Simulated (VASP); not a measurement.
# Ta3Sb: the relaxed cell at several levels, part 2 of 3

Aim: relax Ta3Sb at several levels and hold each cell against experiment. The start is a cell from a database of measured crystal structures.

VASP 6.6.1, plane waves and PAW; the level of theory is named at each step.

Still holding for the runs below: The k-mesh is coarse for a metal.

So far. Step 2 (Relaxation with LDA): It ends with forces that vanish by symmetry and a pressure of -0.01 GPa. The volume lies -3.0 % from that of the database's start, which holds the thermal and zero-point expansion of its experiment. The conventional cell has a = 5.212 Å.

**3. Relaxation with PBEsol**

This step: PBEsol; plane waves and PAW (Ta_pv, Sb) (VASP 6.6.1).

PBEsol restores the gradient expansion of exchange and is tuned for the cells of solids.

INCAR reads:

```
SYSTEM = Ta3Sb
PREC = Accurate
ENCUT = 520
EDIFF = 1E-06
NELM = 100
ISMEAR = -1
SIGMA = 0.05
LREAL = .FALSE.
ALGO = Normal
GGA = PS
NBANDS = 47
LASPH = .TRUE.
LORBIT = 11
LWAVE = .FALSE.
LCHARG = .FALSE.
KPAR = 8
IBRION = 2
NSW = 60
ISIF = 3
EDIFFG = -0.01
```

POSCAR reads:

```
Ta3Sb
1.0
    5.2650000000      0.0000000000      0.0000000000
    0.0000000000      5.2650000000      0.0000000000
    0.0000000000      0.0000000000      5.2650000000
Ta Sb
6 2
Direct
    0.2500000000      0.0000000000      0.5000000000
    0.5000000000      0.7500000000      0.0000000000
    0.7500000000      0.0000000000      0.5000000000
    0.5000000000      0.2500000000      0.0000000000
    0.0000000000      0.5000000000      0.7500000000
    0.0000000000      0.5000000000      0.2500000000
    0.0000000000      0.0000000000      0.0000000000
    0.5000000000      0.5000000000      0.5000000000
```

KPOINTS reads:

```
Automatic mesh
0
Gamma
4 4 4
0 0 0
```

PAW data sets: Ta_pv and Sb (PBE family, release 64).

Run with:

```sh
$ mpirun -np 8 vasp_std
```

The program printed:

```text
[banner, memory and clock lines left out]
running    8 mpi-ranks, on    1 nodes
 distrk:  each k-point on    1 cores,    8 groups
 distr:  one band on    1 cores,    1 groups

 POSCAR found type information on POSCAR TaSb
 POSCAR found :  2 types and       8 ions
 [... a notice as in an earlier step ...]

 [... a notice as in an earlier step ...]

 LDA part: xc-table for (Slater+PW92), standard interpolation
 POSCAR, INCAR and KPOINTS ok, starting setup
 FFT: planning ... GRIDC
 FFT: planning ... GRID_SOFT
 FFT: planning ... GRID
 WAVECAR not read
 entering main loop
       N       E                     dE             d eps       ncg     rms          rms(c)
DAV:   1     0.752383728641E+03    0.75238E+03   -0.39630E+04   948   0.160E+03
DAV:   2    -0.461021432920E+02   -0.79849E+03   -0.77974E+03  1026   0.467E+02
DAV:   3    -0.875393350727E+02   -0.41437E+02   -0.39634E+02  1216   0.905E+01
DAV:   4    -0.886751336742E+02   -0.11358E+01   -0.11264E+01  1160   0.142E+01
DAV:   5    -0.887064708353E+02   -0.31337E-01   -0.31301E-01  1233   0.236E+00    0.349E+01
DAV:   6    -0.863748192355E+02    0.23317E+01   -0.28386E+00  1096   0.935E+00    0.172E+01
DAV:   7    -0.856408728314E+02    0.73395E+00   -0.20692E+00  1100   0.759E+00    0.126E+00
DAV:   8    -0.856267207812E+02    0.14152E-01   -0.91573E-02  1169   0.140E+00    0.481E-01
DAV:   9    -0.856261375892E+02    0.58319E-03   -0.41163E-03  1138   0.276E-01    0.201E-01
DAV:  10    -0.856261148685E+02    0.22721E-04   -0.31243E-04  1169   0.927E-02    0.524E-02
DAV:  11    -0.856261165126E+02   -0.16441E-05   -0.27480E-05  1138   0.254E-02    0.114E-02
DAV:  12    -0.856261134809E+02    0.30317E-05   -0.30857E-06   880   0.902E-03    0.294E-03
DAV:  13    -0.856261137259E+02   -0.24505E-06   -0.32915E-07   666   0.279E-03
   1 F= -.85626114E+02 E0= -.85618110E+02  d E =-.856261E+02
 curvature:   0.00 expect dE= 0.000E+00 dE for cont linesearch  0.000E+00
 trial: gam= 0.00000 g(F)=  0.398E-50 g(S)=  0.106E+00 ort = 0.000E+00 (trialstep = 0.100E+01)
 search vector abs. value=  0.106E+00
 bond charge predicted
       N       E                     dE             d eps       ncg     rms          rms(c)
DAV:   1    -0.862901998943E+02   -0.66409E+00   -0.24679E+01   948   0.352E+01    0.765E+00
DAV:   2    -0.856997672005E+02    0.59043E+00   -0.11450E+00   954   0.639E+00    0.295E+00
DAV:   3    -0.855574313932E+02    0.14234E+00   -0.53121E-01  1084   0.418E+00    0.990E-01
DAV:   4    -0.855577377061E+02   -0.30631E-03   -0.44996E-02  1054   0.858E-01    0.315E-01
DAV:   5    -0.855553590418E+02    0.23787E-02   -0.16570E-02  1078   0.748E-01    0.304E-01
DAV:   6    -0.855555459917E+02   -0.18695E-03   -0.16188E-03  1099   0.203E-01    0.579E-02
DAV:   7    -0.855554939892E+02    0.52003E-04   -0.41488E-04  1093   0.105E-01    0.259E-02
DAV:   8    -0.855554924985E+02    0.14907E-05   -0.18036E-05  1154   0.202E-02    0.128E-02
DAV:   9    -0.855554925504E+02   -0.51908E-07   -0.28835E-06   898   0.745E-03
   2 F= -.85555493E+02 E0= -.85546606E+02  d E =0.706212E-01
 trial-energy change:    0.070621  1 .order    0.073324   -0.105551    0.252199
 step:   0.3046(harm=  0.2950)  dis= 0.00000  next Energy=   -85.642268 (dE=-0.162E-01)
 bond charge predicted
       N       E                     dE             d eps       ncg     rms          rms(c)
DAV:   1    -0.860024562587E+02   -0.44696E+00   -0.12346E+01   956   0.255E+01    0.525E+00
DAV:   2    -0.857101834370E+02    0.29227E+00   -0.55697E-01   940   0.438E+00    0.204E+00
DAV:   3    -0.856436035532E+02    0.66580E-01   -0.26279E-01  1079   0.286E+00    0.633E-01
DAV:   4    -0.856431484623E+02    0.45509E-03   -0.18145E-02  1033   0.545E-01    0.186E-01
DAV:   5    -0.856424529869E+02    0.69548E-03   -0.56648E-03  1100   0.442E-01    0.200E-01
DAV:   6    -0.856425231313E+02   -0.70144E-04   -0.79995E-04  1125   0.137E-01    0.418E-02
DAV:   7    -0.856424925704E+02    0.30561E-04   -0.21882E-04  1121   0.734E-02    0.164E-02
DAV:   8    -0.856424934330E+02   -0.86259E-06   -0.81945E-06   988   0.132E-02
   3 F= -.85642493E+02 E0= -.85634321E+02  d E =-.163797E-01
 curvature:  -0.15 expect dE=-0.489E-05 dE for cont linesearch -0.489E-05
 trial: gam=-0.01740 g(F)=  0.743E-50 g(S)=  0.331E-04 ort = 0.187E-02 (trialstep = 0.861E+00)
 search vector abs. value=  0.105E-07
 reached required accuracy - stopping structural energy minimisation
```

Run time: 63 s. Hardware: 8 MPI ranks of Intel Xeon Platinum 8488C (Sapphire Rapids), shared host; peak memory 2.4 GiB; 7.2 min of CPU time.

OUTCAR, selected parts (step 3):

```text
 Found     10 irreducible k-points:

   NELECT =      76.0000    total number of electrons

 E-fermi :   7.8416

 k-point     1 :       0.0000    0.0000    0.0000
  band No.  band energies     occupation
    ...
     34       6.7881      2.00000
     35       6.7881      2.00000
     36       6.7881      2.00000
     37       7.5521      1.99391
     38       7.5521      1.99391
     39       8.0565      0.02686
     40      10.5787      0.00000
     41      10.5787      0.00000
     42      10.5787      0.00000
     43      10.6350      0.00000
    ...

 k-point     2 :       0.2500    0.0000    0.0000
  band No.  band energies     occupation
    ...
     34       6.6830      2.00000
     35       6.6830      2.00000
     36       6.7523      2.00000
     37       7.4981      1.99793
     38       7.5208      1.99674
     39       9.0746      0.00000
     40       9.2590      0.00000
     41      10.2215      0.00000
     42      10.2215      0.00000
     43      10.6884      0.00000
    ...

  Total       -0.0427937     -0.0427937     -0.0427937     -0.0000000      0.0000000      0.0000000
  in kB       -0.4760908     -0.4760908     -0.4760908     -0.0000000      0.0000000      0.0000000
  external PRESSURE =      -0.4760908 kB  Pullay stress =       0.0000000 kB

  energy-cutoff  :      520.00
  volume of cell :      144.01
      direct lattice vectors                 reciprocal lattice vectors
     5.241636770  0.000000000  0.000000000     0.190780102  0.000000000  0.000000000
    -0.000000000  5.241636770  0.000000000     0.000000000  0.190780102 -0.000000000
    -0.000000000  0.000000000  5.241636770    -0.000000000 -0.000000000  0.190780102

 POSITION                                       TOTAL-FORCE (eV/Angst)
 -----------------------------------------------------------------------------------
      1.31041      0.00000      2.62082         0.000000      0.000000     -0.000000
      2.62082      3.93123      0.00000         0.000000      0.000000      0.000000
      3.93123      0.00000      2.62082        -0.000000     -0.000000     -0.000000
      2.62082      1.31041      0.00000        -0.000000     -0.000000      0.000000
     -0.00000      2.62082      3.93123        -0.000000      0.000000      0.000000
     -0.00000      2.62082      1.31041        -0.000000      0.000000     -0.000000
      5.24164      0.00000      0.00000         0.000000      0.000000      0.000000
      2.62082      2.62082      2.62082         0.000000      0.000000      0.000000
 -----------------------------------------------------------------------------------
    total drift:                               -0.000000     -0.000000      0.000000

  FREE ENERGIE OF THE ION-ELECTRON SYSTEM (eV)
  ---------------------------------------------------
  free  energy   TOTEN  =       -85.6424934330 eV

  energy  without entropy=      -85.6261480126  energy(sigma->0) =      -85.63432072

 total charge
# of ion       s       p       d       tot
------------------------------------------
    1        0.327   6.163   2.471   8.961
    2        0.327   6.163   2.471   8.961
    3        0.327   6.163   2.471   8.961
    4        0.327   6.163   2.471   8.961
    5        0.327   6.163   2.471   8.961
    6        0.327   6.163   2.471   8.961
    7        1.046   1.373   0.127   2.545
    8        1.046   1.373   0.127   2.545
--------------------------------------------------
tot          4.054  39.723  15.080  58.856

[... 9 parts as in an earlier step ...]

[... 5 further parts left out ...]
```

CONTCAR:

```
Ta3Sb
   1.00000000000000
     5.2416367704306355    0.0000000000000000    0.0000000000000000
    -0.0000000000000000    5.2416367704306355    0.0000000000000000
    -0.0000000000000000    0.0000000000000000    5.2416367704306355
  Ta              Sb
     6     2
Direct
     0.2500000000000000    0.0000000000000000    0.5000000000000000
     0.5000000000000000    0.7500000000000000    0.0000000000000000
     0.7500000000000000    0.0000000000000000    0.5000000000000000
     0.5000000000000000    0.2500000000000000    0.0000000000000000
     0.0000000000000000    0.5000000000000000    0.7500000000000000
     0.0000000000000000    0.5000000000000000    0.2500000000000000
     1.0000000000000000    0.0000000000000000    0.0000000000000000
     0.5000000000000000    0.5000000000000000    0.5000000000000000
```

The PAW data sets were made with PBE, which is usual practice but a small mismatch for other functionals.

Step by step:

| step | energy less that of the first step (eV) | largest force (eV/Å) | pressure (GPa) | volume (Å³) |
| --- | --- | --- | --- | --- |
| 1 | 0.0000 | 0.0000 | -2.65 | 145.95 |
| 2 | 0.0706 | 0.0000 | 6.62 | 139.66 |
| 3 | -0.0164 | 0.0000 | -0.05 | 144.01 |

| conventional cell, symmetrised | before | after | change |
| --- | --- | --- | --- |
| a (Å) | 5.265 | 5.242 | -0.4 % |
| b (Å) | 5.265 | 5.242 | -0.4 % |
| c (Å) | 5.265 | 5.242 | -0.4 % |
| volume (Å³/atom) | 18.24 | 18.00 | -1.3 % |

The relaxed structure:

```xyz
8
Lattice="5.2416 0.0000 0.0000 0.0000 5.2416 0.0000 0.0000 0.0000 5.2416" Properties=species:S:1:pos:R:3 pbc="T T T"
Ta    1.3104    0.0000    2.6208
Ta    2.6208    3.9312    0.0000
Ta    3.9312    0.0000    2.6208
Ta    2.6208    1.3104    0.0000
Ta    0.0000    2.6208    3.9312
Ta    0.0000    2.6208    1.3104
Sb    0.0000    0.0000    0.0000
Sb    2.6208    2.6208    2.6208
```

Numbers from this step:

- free energy (TOTEN): -85.6425 eV
- energy at zero smearing: -85.6343 eV
- Fermi energy: 7.842 eV
- pressure: -0.04761 GPa
- SCF cycles over all ionic steps: 30

It ends at 18.00 Å³/atom, -1.3 % from the start, with -0.05 GPa left. The conventional cell has a = 5.242 Å.

**4. Relaxation with r2SCAN**

This step: r2SCAN; plane waves and PAW (Ta_pv, Sb) (VASP 6.6.1).

r2SCAN adds the kinetic-energy density, costs more than a GGA and is run with LASPH.

Changes to INCAR since step 3:

```diff
@@ -9,5 +9,5 @@
 ALGO = Normal
-GGA = PS
+METAGGA = R2SCAN
+LASPH = .TRUE.
 NBANDS = 47
-LASPH = .TRUE.
 LORBIT = 11
```

POSCAR is that of step 3.

KPOINTS is that of step 3.

Run with:

```sh
$ mpirun -np 8 vasp_std
```

The program printed:

```text
[banner, memory and clock lines left out]
running    8 mpi-ranks, on    1 nodes
[...]
[... a notice as in an earlier step ...]

 [... a notice as in an earlier step ...]

 LDA part: xc-table for (None), standard interpolation
 POSCAR, INCAR and KPOINTS ok, starting setup
[...]
entering main loop
       N       E                     dE             d eps       ncg     rms          rms(c)
DAV:   1     0.505293623794E+03    0.50529E+03   -0.41098E+04   948   0.166E+03
DAV:   2    -0.319899702149E+03   -0.82519E+03   -0.80578E+03  1026   0.483E+02
DAV:   3    -0.362987145546E+03   -0.43087E+02   -0.41210E+02  1209   0.941E+01
DAV:   4    -0.364187447983E+03   -0.12003E+01   -0.11886E+01  1160   0.149E+01
[...]
DAV:  12    -0.344144885754E+03    0.23632E-04   -0.15576E-05  1216   0.172E-02    0.163E-02
DAV:  13    -0.344144878131E+03    0.76233E-05   -0.89384E-07   696   0.623E-03    0.496E-03
DAV:  14    -0.344144877718E+03    0.41227E-06   -0.40399E-07   680   0.336E-03
[...]
2 F= -.34413393E+03 E0= -.34412760E+03  d E =0.109517E-01
 trial-energy change:    0.010952  1 .order    0.010651   -0.016719    0.038020
 step:   0.2985(harm=  0.3054)  dis= 0.00000  next Energy=  -344.147365 (dE=-0.249E-02)
[...]
N       E                     dE             d eps       ncg     rms          rms(c)
DAV:   1    -0.344198381818E+03   -0.64456E-01   -0.18881E+00   948   0.995E+00    0.201E+00
DAV:   2    -0.344157552118E+03    0.40830E-01   -0.86088E-02   954   0.175E+00    0.795E-01
DAV:   3    -0.344147443154E+03    0.10109E-01   -0.42087E-02  1055   0.113E+00    0.281E-01
DAV:   4    -0.344147387860E+03    0.55294E-04   -0.27944E-03  1046   0.219E-01    0.875E-02
DAV:   5    -0.344147324200E+03    0.63660E-04   -0.95381E-04  1100   0.186E-01    0.914E-02
DAV:   6    -0.344147336905E+03   -0.12705E-04   -0.74052E-05  1100   0.434E-02    0.290E-02
DAV:   7    -0.344147342969E+03   -0.60638E-05   -0.84915E-06  1034   0.144E-02    0.914E-03
DAV:   8    -0.344147340981E+03    0.19878E-05   -0.25797E-06   876   0.679E-03    0.506E-03
DAV:   9    -0.344147341027E+03   -0.46000E-07   -0.30721E-07   589   0.309E-03
   3 F= -.34414734E+03 E0= -.34414087E+03  d E =-.246331E-02
[...]
reached required accuracy - stopping structural energy minimisation
```

Wall time 2.8 min (8 MPI ranks); peak memory 2.5 GiB; 21 min of CPU time.

Parts of OUTCAR (step 4):

```text
  Total        0.0064725      0.0064725      0.0064725     -0.0000000     -0.0000000      0.0000000
  in kB        0.0706861      0.0706861      0.0706861     -0.0000000     -0.0000000      0.0000000
  external PRESSURE =       0.0706861 kB  Pullay stress =       0.0000000 kB

 POSITION                                       TOTAL-FORCE (eV/Angst)
 -----------------------------------------------------------------------------------
      1.31853     -0.00000      2.63706         0.000000     -0.000000      0.000000
      2.63706      3.95558      0.00000         0.000000      0.000000      0.000000
      3.95558     -0.00000      2.63706        -0.000000      0.000000     -0.000000
      2.63706      1.31853      0.00000        -0.000000     -0.000000     -0.000000
      0.00000      2.63706      3.95558         0.000000     -0.000000     -0.000000
     -0.00000      2.63706      1.31853        -0.000000     -0.000000     -0.000000
      0.00000     -0.00000      0.00000        -0.000000     -0.000000     -0.000000
      2.63706      2.63706      2.63706        -0.000000     -0.000000     -0.000000
 -----------------------------------------------------------------------------------
    total drift:                               -0.000000     -0.000000      0.000000

  FREE ENERGIE OF THE ION-ELECTRON SYSTEM (eV)
  ---------------------------------------------------
  free  energy   TOTEN  =      -344.1473410268 eV

  energy  without entropy=     -344.1343933391  energy(sigma->0) =     -344.14086718

[... 2 parts as in an earlier step ...]

[... 2 further parts left out ...]
[key lines of the parts left out:]
E-fermi :   7.7315
```

The steps of the relaxation:

| step | energy less that of the first step (eV) | largest force (eV/Å) | pressure (GPa) | volume (Å³) |
| --- | --- | --- | --- | --- |
| 1 | 0.0000 | 0.0000 | 1.06 | 145.95 |
| 2 | 0.0110 | 0.0000 | -2.36 | 148.50 |
| 3 | -0.0025 | 0.0000 | 0.01 | 146.71 |

| conventional cell, symmetrised | before | after | change |
| --- | --- | --- | --- |
| a (Å) | 5.265 | 5.274 | +0.2 % |
| b (Å) | 5.265 | 5.274 | +0.2 % |
| c (Å) | 5.265 | 5.274 | +0.2 % |
| volume (Å³/atom) | 18.24 | 18.34 | +0.5 % |

Final coordinates:

```xyz
8
Lattice="5.2741 0.0000 0.0000 0.0000 5.2741 0.0000 0.0000 0.0000 5.2741" Properties=species:S:1:pos:R:3 pbc="T T T"
Ta    1.3185    0.0000    2.6371
Ta    2.6371    3.9556    0.0000
Ta    3.9556    0.0000    2.6371
Ta    2.6371    1.3185    0.0000
Ta    0.0000    2.6371    3.9556
Ta    0.0000    2.6371    1.3185
Sb    0.0000    0.0000    0.0000
Sb    2.6371    2.6371    2.6371
```

It ends at 18.34 Å³/atom, +0.5 % from the start, with 0.01 GPa left. The conventional cell has a = 5.274 Å.

**5. Relaxation with r2SCAN + rVV10**

This step: r2SCAN with rVV10; plane waves and PAW (Ta_pv, Sb) (VASP 6.6.1).

LUSE_VDW switches on a nonlocal correlation term for dispersion.

Changes to INCAR since step 4:

```diff
@@ -10,2 +10,6 @@
 METAGGA = R2SCAN
+LUSE_VDW = .TRUE.
+IVDW_NL = 2
+BPARAM = 11.95
+CPARAM = 0.0093
 LASPH = .TRUE.
```

POSCAR is that of step 4.

KPOINTS is that of step 4.

Run with:

```sh
$ mpirun -np 8 vasp_std
```

The program printed:

```text
[banner, memory and clock lines left out]
running    8 mpi-ranks, on    1 nodes
[...]
[... a notice as in an earlier step ...]

|                                                                             |
|               ----> ADVICE to this user running VASP <----                  |
|                                                                             |
|     You have switched on vdW-DFT.                                           |
|     This routine was written and supplied by Jiri Klimes. We recommend      |
|     that you carefully read and cite the following publications:            |
|       J. Klimes, D.R. Bowler, A. Michelides                                 |
|          J. Phys.: Cond Matt. 22 022201 (2010)                              |
|       J. Klimes, D.R. Bowler, A. Michelides                                 |
|          Phys. Rev. B. 83, 195131 (2011)                                    |
|     and references therein.                                                 |
[...]
Total rVV10 correction in eV:      1.2102156    92.8893032
Total rVV10 correction in eV:      1.2102156    92.8893032
Total rVV10 correction in eV:      1.2102156    92.8893032
DAV:  14    -0.342933906972E+03   -0.49943E-07   -0.60877E-07   673   0.409E-03
Total rVV10 correction in eV:      1.2102196    92.8893032
Total rVV10 correction in eV:      1.2102196    92.8893032
Total rVV10 correction in eV:      1.2102196    92.8893032
Total rVV10 correction in eV:      1.2102196    92.8893032
Total rVV10 correction in eV:      1.2102196    92.8893032
Total rVV10 correction in eV:      1.2102196    92.8893032
Total rVV10 correction in eV:      1.2102196    92.8893032
Total rVV10 correction in eV:      1.2102196    92.8893032
Total rVV10 correction in eV:      1.2102183    92.8893032
Total rVV10 correction in eV:      1.2102183    92.8893032
Total rVV10 correction in eV:      1.2102183    92.8893032
Total rVV10 correction in eV:      1.2102183    92.8893032
Total rVV10 correction in eV:      1.2102183    92.8893032
Total rVV10 correction in eV:      1.2102183    92.8893032
Total rVV10 correction in eV:      1.2102183    92.8893032
Total rVV10 correction in eV:      1.2102183    92.8893032
   1 F= -.34293391E+03 E0= -.34292735E+03  d E =-.342934E+03
[...]
reached required accuracy - stopping structural energy minimisation
```

The job ended after 1.9 min (8 MPI ranks; peak memory 4.2 GiB).

OUTCAR, selected parts (step 5):

```text
  Total       -0.0212911     -0.0212911     -0.0212911      0.0000000      0.0000000     -0.0000000
  in kB       -0.2337290     -0.2337290     -0.2337290      0.0000000      0.0000000     -0.0000000
  external PRESSURE =      -0.2337290 kB  Pullay stress =       0.0000000 kB

 POSITION                                       TOTAL-FORCE (eV/Angst)
 -----------------------------------------------------------------------------------
      1.31625      0.00000      2.63250         0.000000      0.000000     -0.000000
      2.63250      3.94875      0.00000         0.000000     -0.000000     -0.000000
      3.94875      0.00000      2.63250        -0.000000      0.000000      0.000000
      2.63250      1.31625      0.00000        -0.000000     -0.000000      0.000000
      0.00000      2.63250      3.94875         0.000000      0.000000      0.000000
      0.00000      2.63250      1.31625         0.000000      0.000000     -0.000000
      0.00000      0.00000      0.00000         0.000000     -0.000000     -0.000000
      2.63250      2.63250      2.63250         0.000000     -0.000000     -0.000000
 -----------------------------------------------------------------------------------
    total drift:                               -0.000000     -0.000000      0.000000

  FREE ENERGIE OF THE ION-ELECTRON SYSTEM (eV)
  ---------------------------------------------------
  free  energy   TOTEN  =      -342.9339069719 eV

  energy  without entropy=     -342.9208005441  energy(sigma->0) =     -342.92735376

[... 2 parts as in an earlier step ...]

[... 2 further parts left out ...]
[key lines of the parts left out:]
E-fermi :   7.7705
```

Little changed from the start: no atom moved by 0.005 Å and no cell edge by 0.1 %.

It ends at 18.24 Å³/atom, under 0.05 % from the start, with -0.02 GPa left. The conventional cell has a = 5.265 Å. Against plain r2SCAN, the dispersion term moves a by -0.2 %.

(Part 2 of 3 ends here.)

[Lines on the potential files, build, host, timing and source positions are cut from VASP's logs without a mark.]

[Logs are printed without paths, hosts, clocks, repeated set-up lines and the standing remarks that a program may print on its own settings, such as how far it seeks lower states.]

[Hosts, paths, dates, database ids (printed as entryN), source tags and the programs' standing remarks are cut or masked in the printed files.]

[A measured line is paired with the nearest computed mode of its activity, which favours agreement.]

[In band tables of VASP the shares of atoms and orbitals are scaled to a sum of 1 inside the atoms' spheres.]
